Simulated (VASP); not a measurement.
# GaAg2 (P-62m) in VASP: single point with PBEsol

Aim: the single point of GaAg2 with PBEsol.

Program: VASP 6.6.1. These are calculated values, not measurements. Logs are shortened: lines on timing, memory, paths and dates and some standing lists are left out, and cuts for length are marked.

### 1 The cell of the first run

The structure is hexagonal, space group P-62m (No. 189). The conventional cell has a = 7.679 Å, b = 7.679 Å, c = 2.865 Å, α = 90.00°, β = 90.00°, γ = 120.00°. Within 3.5 Å of Ga (site symmetry -6) lie 9 Ag at 2.68 to 2.84 Å and 2 Ga at 2.86 Å. Ga (site symmetry -62m) has 9 Ag at 2.74 to 2.78 Å and 2 Ga at 2.86 Å within 3.6 Å. Ag (site symmetry m2m) has 4 Ga at 2.68 to 2.74 Å and 8 Ag at 2.86 to 2.96 Å within 3.5 Å. Within 3.7 Å of Ag (site symmetry m2m) lie 5 Ga at 2.78 to 2.84 Å and 8 Ag at 2.86 to 2.96 Å.

### 2 Single point, PBEsol

Input file INCAR:

```
  ALGO = Normal
  EDIFF = 1E-7
  ENCUT = 520
  GGA = PS
  ISIF = 2
  ISMEAR = -1
  LASPH = True
  LCHARG = True
  LELF = True
  LREAL = False
  LVHAR = True
  LWAVE = False
  NBANDS = 62
  NELM = 60
  PREC = Accurate
  SIGMA = 0.05
```

Input file KPOINTS:

```
k-points
0
Gamma
  6 6 13
```

Input file POSCAR:

```
GaAg2
1.0
    7.6788016023      0.0000000000      0.0000000000
   -3.8394008012      6.6500372582      0.0000000000
    0.0000000000      0.0000000000      2.8647577736
Ga Ag
3 6
Direct
    0.6666666667      0.3333333333      0.0000000000
    0.3333333333      0.6666666667      0.0000000000
    0.0000000000      0.0000000000      0.5000000000
    0.3043978157      0.0000000000      0.0000000000
    0.6956021843      0.6956021843      0.0000000000
    0.0000000000      0.3043978157      0.0000000000
    0.0000000000      0.6377718475      0.5000000000
    0.3622281525      0.3622281525      0.5000000000
    0.6377718475      0.0000000000      0.5000000000
```

Potentials or basis: VASP PAW PBE potentials, release 64 (Ga_d, Ag).

Launch:

```
$ cat potpaw_PBE.64/Ga_d/POTCAR potpaw_PBE.64/Ag/POTCAR > POTCAR
$ mpirun -np 1 vasp_std > vasp.out
```

OUTCAR:

```text
EDIFF = 1E-7
   ENCUT = 520
   GGA = PS
   ISIF = 2
   ISMEAR = -1
   LASPH = True
   LREAL = False
   NELM = 60
   PREC = Accurate

 ion  position               nearest neighbor table
   1  0.667  0.333  0.000-   6 2.68   4 2.68   5 2.68   9 2.84   9 2.84   7 2.84   7 2.84   8 2.84
                             8 2.84
   2  0.333  0.667  0.000-   4 2.68   6 2.68   5 2.68   7 2.84   7 2.84   9 2.84   9 2.84   8 2.84
                             8 2.84
   3  0.000  0.000  0.500-   5 2.74   5 2.74   4 2.74   4 2.74   6 2.74   6 2.74   8 2.78   9 2.78
                             7 2.78
   4  0.304  0.000  0.000-   2 2.68   1 2.68   3 2.74   3 2.74   9 2.93   9 2.93   7 2.96   7 2.96
                             8 2.96   8 2.96
   5  0.696  0.696  0.000-   2 2.68   1 2.68   3 2.74   3 2.74   8 2.93   8 2.93   7 2.96   7 2.96
                             9 2.96   9 2.96
   6  0.000  0.304  0.000-   1 2.68   2 2.68   3 2.74   3 2.74   7 2.93   7 2.93   9 2.96   9 2.96
                             8 2.96   8 2.96
   7  0.000  0.638  0.500-   3 2.78   2 2.84   2 2.84   1 2.84   1 2.84   6 2.93   6 2.93   4 2.96
                             4 2.96   5 2.96   5 2.96
   8  0.362  0.362  0.500-   3 2.78   1 2.84   1 2.84   2 2.84   2 2.84   5 2.93   5 2.93   6 2.96
                             6 2.96   4 2.96   4 2.96
   9  0.638  0.000  0.500-   3 2.78   1 2.84   1 2.84   2 2.84   2 2.84   4 2.93   4 2.93   6 2.96
                             6 2.96   5 2.96   5 2.96

  LATTYP: Found a hexagonal cell.
 ALAT       =     7.6788016023
 C/A-ratio  =     0.3730735500

  Lattice vectors:

 A1 = (   7.6788016023,   0.0000000000,   0.0000000000)
 A2 = (  -3.8394008012,   6.6500372582,   0.0000000000)
 A3 = (   0.0000000000,   0.0000000000,   2.8647577736)

Analysis of symmetry for initial positions (statically):
=====================================================================
 Subroutine PRICEL returns:
 Original cell was already a primitive cell.

 Routine SETGRP: Setting up the symmetry group for a
 hexagonal supercell.

 Subroutine GETGRP returns: Found 12 space group operations
 (whereof 12 operations were pure point group operations)
 out of a pool of 24 trial point group operations.

The static configuration has the point symmetry D_3h.

Analysis of symmetry for dynamics (positions and initial velocities):
=====================================================================
 Subroutine PRICEL returns:
 Original cell was already a primitive cell.

 Routine SETGRP: Setting up the symmetry group for a
 hexagonal supercell.

 Subroutine GETGRP returns: Found 12 space group operations
 (whereof 12 operations were pure point group operations)
 out of a pool of 24 trial point group operations.

The dynamic configuration has the point symmetry D_3h.

 Subroutine INISYM returns: Found 12 space group operations
 (whereof 12 operations are pure point group operations),
 and found     1 'primitive' translations

----------------------------------------------------------------------------------------

                                     Primitive cell

  volume of cell :     146.2869

  direct lattice vectors                    reciprocal lattice vectors
     7.678801602  0.000000000  0.000000000     0.130228654  0.075187549  0.000000000
    -3.839400801  6.650037258  0.000000000     0.000000000  0.150375097  0.000000000
     0.000000000  0.000000000  2.864757774     0.000000000  0.000000000  0.349069652

  length of vectors
     7.678801602  7.678801602  2.864757774     0.150375097  0.150375097  0.349069652

  position of ions in fractional coordinates (direct lattice)
     0.666666667  0.333333333  0.000000000
     0.333333333  0.666666667  0.000000000
     0.000000000  0.000000000  0.500000000
     0.304397816  0.000000000  0.000000000
     0.695602184  0.695602184  0.000000000
     1.000000000  0.304397816  0.000000000
     1.000000000  0.637771847  0.500000000
     0.362228153  0.362228153  0.500000000
     0.637771847  0.000000000  0.500000000

  ion indices of the primitive-cell ions
   primitive index   ion index
                 1           1
                 2           2
                 3           3
                 4           4
                 5           5
                 6           6
                 7           7
                 8           8
                 9           9

----------------------------------------------------------------------------------------

 KPOINTS: k-points

Automatic generation of k-mesh.
 Grid dimensions read from file:
 generate k-points for:    6    6   13

 Generating k-lattice:

  Cartesian coordinates                     Fractional coordinates (reciprocal lattice)
     0.021704776  0.012531258  0.000000000     0.166666667 -0.000000000  0.000000000
     0.000000000  0.025062516  0.000000000     0.000000000  0.166666667  0.000000000
     0.000000000  0.000000000  0.026851512     0.000000000  0.000000000  0.076923077

  Length of vectors
     0.025062516  0.025062516  0.026851512

  Shift w.r.t. Gamma in fractional coordinates (k-lattice)
     0.000000000  0.000000000  0.000000000

 Subroutine IBZKPT returns following result:
 ===========================================

 Found     49 irreducible k-points:

 Following reciprocal coordinates:
            Coordinates               Weight
  0.000000  0.000000  0.000000      1.000000
  0.166667  0.000000  0.000000      6.000000
  0.333333 -0.000000  0.000000      6.000000
  0.500000  0.000000  0.000000      3.000000
  0.166667  0.166667  0.000000      6.000000
  0.333333  0.166667  0.000000     12.000000
[... 16 lines left out ...]
  0.166667  0.000000  0.230769     12.000000
  0.333333 -0.000000  0.230769     12.000000
 [... further k-points ...]
   k-points           NKPTS =     49   k-points in BZ     NKDIM =     49   number of bands    NBANDS=     62
   number of dos      NEDOS =    301   number of ions     NIONS =      9
   total plane-waves  NPLWV =  86400
   dimension x,y,z NGX =    60 NGY =   60 NGZ =   24
   dimension x,y,z NGXF=   120 NGYF=  120 NGZF=   48
   ions per type =               3   6
   NGX,Y,Z   is equivalent  to a cutoff of  12.99, 12.99, 13.93 a.u.
   NGXF,Y,Z  is equivalent  to a cutoff of  25.98, 25.98, 27.86 a.u.
 SYSTEM =  unknown system
   PREC   = accura    normal or accurate (medium, high low for compatibility)
   ISTART =      0    job   : 0-new  1-cont  2-samecut
   ICHARG =      2    charge: 1-file 2-atom 10-const
   ISPIN  =      1    spin polarized calculation?
   LNONCOLLINEAR =      F non collinear calculations
   LSORBIT =      F    spin-orbit coupling
   LASPH  =      T    aspherical Exc in radial PAW
   ENCUT  =  520.0 eV  38.22 Ry    6.18 a.u.  14.28 14.28  5.33*2*pi/ulx,y,z
   NELM   =     60;   NELMIN=  2; NELMDL= -5     # of ELM steps
   EDIFF  = 0.1E-06   stopping-criterion for ELM
   LREAL  =      F    real-space projection
   EDIFFG = 0.1E-05   stopping-criterion for IOM
   NSW    =      0    number of steps for IOM
   IBRION =     -1    ionic relax: 0-MD 1-quasi-New 2-CG
   NFREE  =      0    steps in history (QN), initial steepest desc. (CG)
   ISIF   =      2    stress and relaxation
   ISYM   =      2    0-nonsym 1-usesym 2-fastsym
   POTIM  = 0.5000    time-step for ionic-motion
   TEBEG  =    0.0;   TEEND  =   0.0 temperature during run
   PSTRESS=    0.0 pullay stress
   NELECT =     105.0000    total number of electrons
   NUPDOWN=      -1.0000    fix difference up-down
   EMIN   =  10.00;   EMAX   =-10.00  energy-range for DOS
   EFERMI =   0.00;   METHOD = LEGACY
   ISMEAR =    -1;   SIGMA  =   0.05  broadening in eV -4-tet -1-fermi 0-gaus
   EFERMI_NEDOS =   21; number of points for ismear=-14 and -15
   IALGO  =     38    algorithm
   IMIX   =      4    mixing-type and parameters
     AMIX     =   0.40;   BMIX     =  1.00
     AMIX_MAG =   1.60;   BMIX_MAG =  1.00
  volume/ion in A,a.u.               =      16.25       109.69
  Fermi-wavevector in a.u.,A,eV,Ry     =   1.465782  2.769927 29.232356  2.148518
  Thomas-Fermi vector in A             =   2.581598
   LORBIT       =      0    0 simple, 1 ext, 2 COOP (PROOUT), +10 PAW based schemes
   GGA     = PS    functional components
   LHFCALC =     F    Hartree Fock is set to
   AEXX    =    0.0000 exact exchange contribution
   IVDW    =     0    specifies the selected vdW correction
   LEPSILON=     F    determine dielectric tensor
   LRPA    =     F    only Hartree local field effects (RPA)
 non-spin polarized calculation
  energy-cutoff  :      520.00
  volume of cell :      146.29
 maximum number of plane-waves:      3972
 NGX is ok and might be reduce to    60
   NGX = 29   NGY = 29   NGZ = 11

 number of electron     104.9999997 magnetization

 Free energy of the ion-electron system (eV)
  ---------------------------------------------------
  ext. energy  EPLUGINS =         0.00000000
  ---------------------------------------------------
  free energy    TOTEN  =       -30.59355887 eV

  energy without entropy =      -30.56864544  energy(sigma->0) =      -30.58110216

 E-fermi :   8.6233     XC(G=0): -12.4534

 val. band max:        8.6206784642   @ k =   0.1667   0.1667   0.4615
 cond. band min:       8.6283960112   @ k =   0.1667   0.1667   0.2308
 fundamental gap:      0.0077175470
 Fermi energy:         8.6232519807

 k-point     1 :       0.0000    0.0000    0.0000
  band No.  band energies     occupation
      1      -6.7117      2.00000
      2      -6.7036      2.00000
      3      -6.6981      2.00000
      4      -6.5357      2.00000
      5      -6.5357      2.00000
      6      -6.5272      2.00000
[... 54 lines left out ...]
     61      14.9952      0.00000
     62      15.2393      0.00000

 k-point     2 :       0.1667    0.0000    0.0000
  band No.  band energies     occupation
      1      -6.7116      2.00000
      2      -6.7033      2.00000
      3      -6.6985      2.00000
      4      -6.5369      2.00000
      5      -6.5361      2.00000
      6      -6.5263      2.00000
[... 54 lines left out ...]
     61      15.0140      0.00000
     62      16.0931      0.00000

 k-point     3 :       0.3333   -0.0000    0.0000
  band No.  band energies     occupation
      1      -6.7115      2.00000
      2      -6.7026      2.00000
      3      -6.6993      2.00000
      4      -6.5386      2.00000
      5      -6.5354      2.00000
      6      -6.5257      2.00000
[... 1354 lines left out ...]
     61      13.6378      0.00000
     62      14.6233      0.00000

 k-point    24 :       0.3333   -0.0000    0.2308
  band No.  band energies     occupation
      1      -6.5791      2.00000
      2      -6.5746      2.00000
      3      -6.5710      2.00000
      4      -6.5374      2.00000
      5      -6.5373      2.00000
      6      -6.5273      2.00000
[... 54 lines left out ...]
     61      13.7012      0.00000
     62      13.9085      0.00000

 [... further k-points ...]

------------------------ aborting loop because EDIFF is reached ----------------------------------------

  FORCE on cell =-STRESS in cart. coord.  units (eV):
  Direction    XX          YY          ZZ          XY          YZ          ZX
  --------------------------------------------------------------------------------------
  -------------------------------------------------------------------------------------
  Total       -0.0387015     -0.0387015     -0.1031072      0.0000000      0.0000000      0.0000000
  in kB       -0.4238702     -0.4238702     -1.1292605      0.0000000      0.0000000      0.0000000
  external PRESSURE =      -0.6590003 kB  Pullay stress =       0.0000000 kB

 VOLUME and BASIS-vectors are now :
 -----------------------------------------------------------------------------
  energy-cutoff  :      520.00
  volume of cell :      146.29
      direct lattice vectors                 reciprocal lattice vectors
     7.678801602  0.000000000  0.000000000     0.130228654  0.075187549  0.000000000
    -3.839400801  6.650037258  0.000000000     0.000000000  0.150375097  0.000000000
     0.000000000  0.000000000  2.864757774     0.000000000  0.000000000  0.349069652

 POSITION                                       TOTAL-FORCE (eV/Angst)
 -----------------------------------------------------------------------------------
      3.83940      2.21668      0.00000         0.000000     -0.000000     -0.000000
     -0.00000      4.43336      0.00000         0.000000     -0.000000     -0.000000
      0.00000      0.00000      1.43238         0.000000      0.000000     -0.000000
      2.33741      0.00000      0.00000         0.007831      0.000000     -0.000000
      2.67070      4.62578      0.00000        -0.003916     -0.006782      0.000000
     -1.16871      2.02426      0.00000        -0.003916      0.006782     -0.000000
     -2.44866      4.24121      1.43238        -0.001751      0.003032     -0.000000
      1.39074      2.40883      1.43238        -0.001751     -0.003032      0.000000
      4.89732      0.00000      1.43238         0.003501      0.000000      0.000000
 -----------------------------------------------------------------------------------
    total drift:                               -0.000000     -0.000001      0.000001

  FREE ENERGIE OF THE ION-ELECTRON SYSTEM (eV)
  ---------------------------------------------------
  free  energy   TOTEN  =       -30.5935588747 eV

  energy  without entropy=      -30.5686454445  energy(sigma->0) =      -30.58110216
```

Run time: 6.6 min. Hardware: 1 thread of Intel Xeon Platinum 8259CL at 2.50GHz (Skylake/Cascade Lake), shared host; peak memory 0.5 GiB.

Results:

```yaml
Free_energy: -30.5936 eV
Pressure: -0.1 GPa
Largest_force: 0.008 eV/Å
Band_gap_on_the_k_mesh: zero (an odd number of electrons rules out a gap without spin polarisation)
```

Forces on the atoms (eV/Å):
```
Ga   0.000  0.000  0.000
Ga   0.000  0.000  0.000
Ga   0.000  0.000  0.000
Ag   0.008  0.000  0.000
Ag  -0.004 -0.007  0.000
Ag  -0.004  0.007  0.000
Ag  -0.002  0.003  0.000
Ag  -0.002 -0.003  0.000
Ag   0.004  0.000  0.000
```

Levels at points of the mesh, in eV from the Fermi level:
| k point | band 50 | band 51 | band 52 | band 53 | band 54 | band 55 |
| --- | --- | --- | --- | --- | --- | --- |
| (0.00, 0.00, 0.00) | -4.00 | -3.88 | -3.88 | 0.93 | 2.13 | 2.13 |
| (0.50, 0.00, 0.00) | -2.38 | -2.31 | -2.04 | -1.74 | -1.62 | 1.40 |

Caveat: the PAW data sets were made with another functional, which shifts forces and pressure a little.
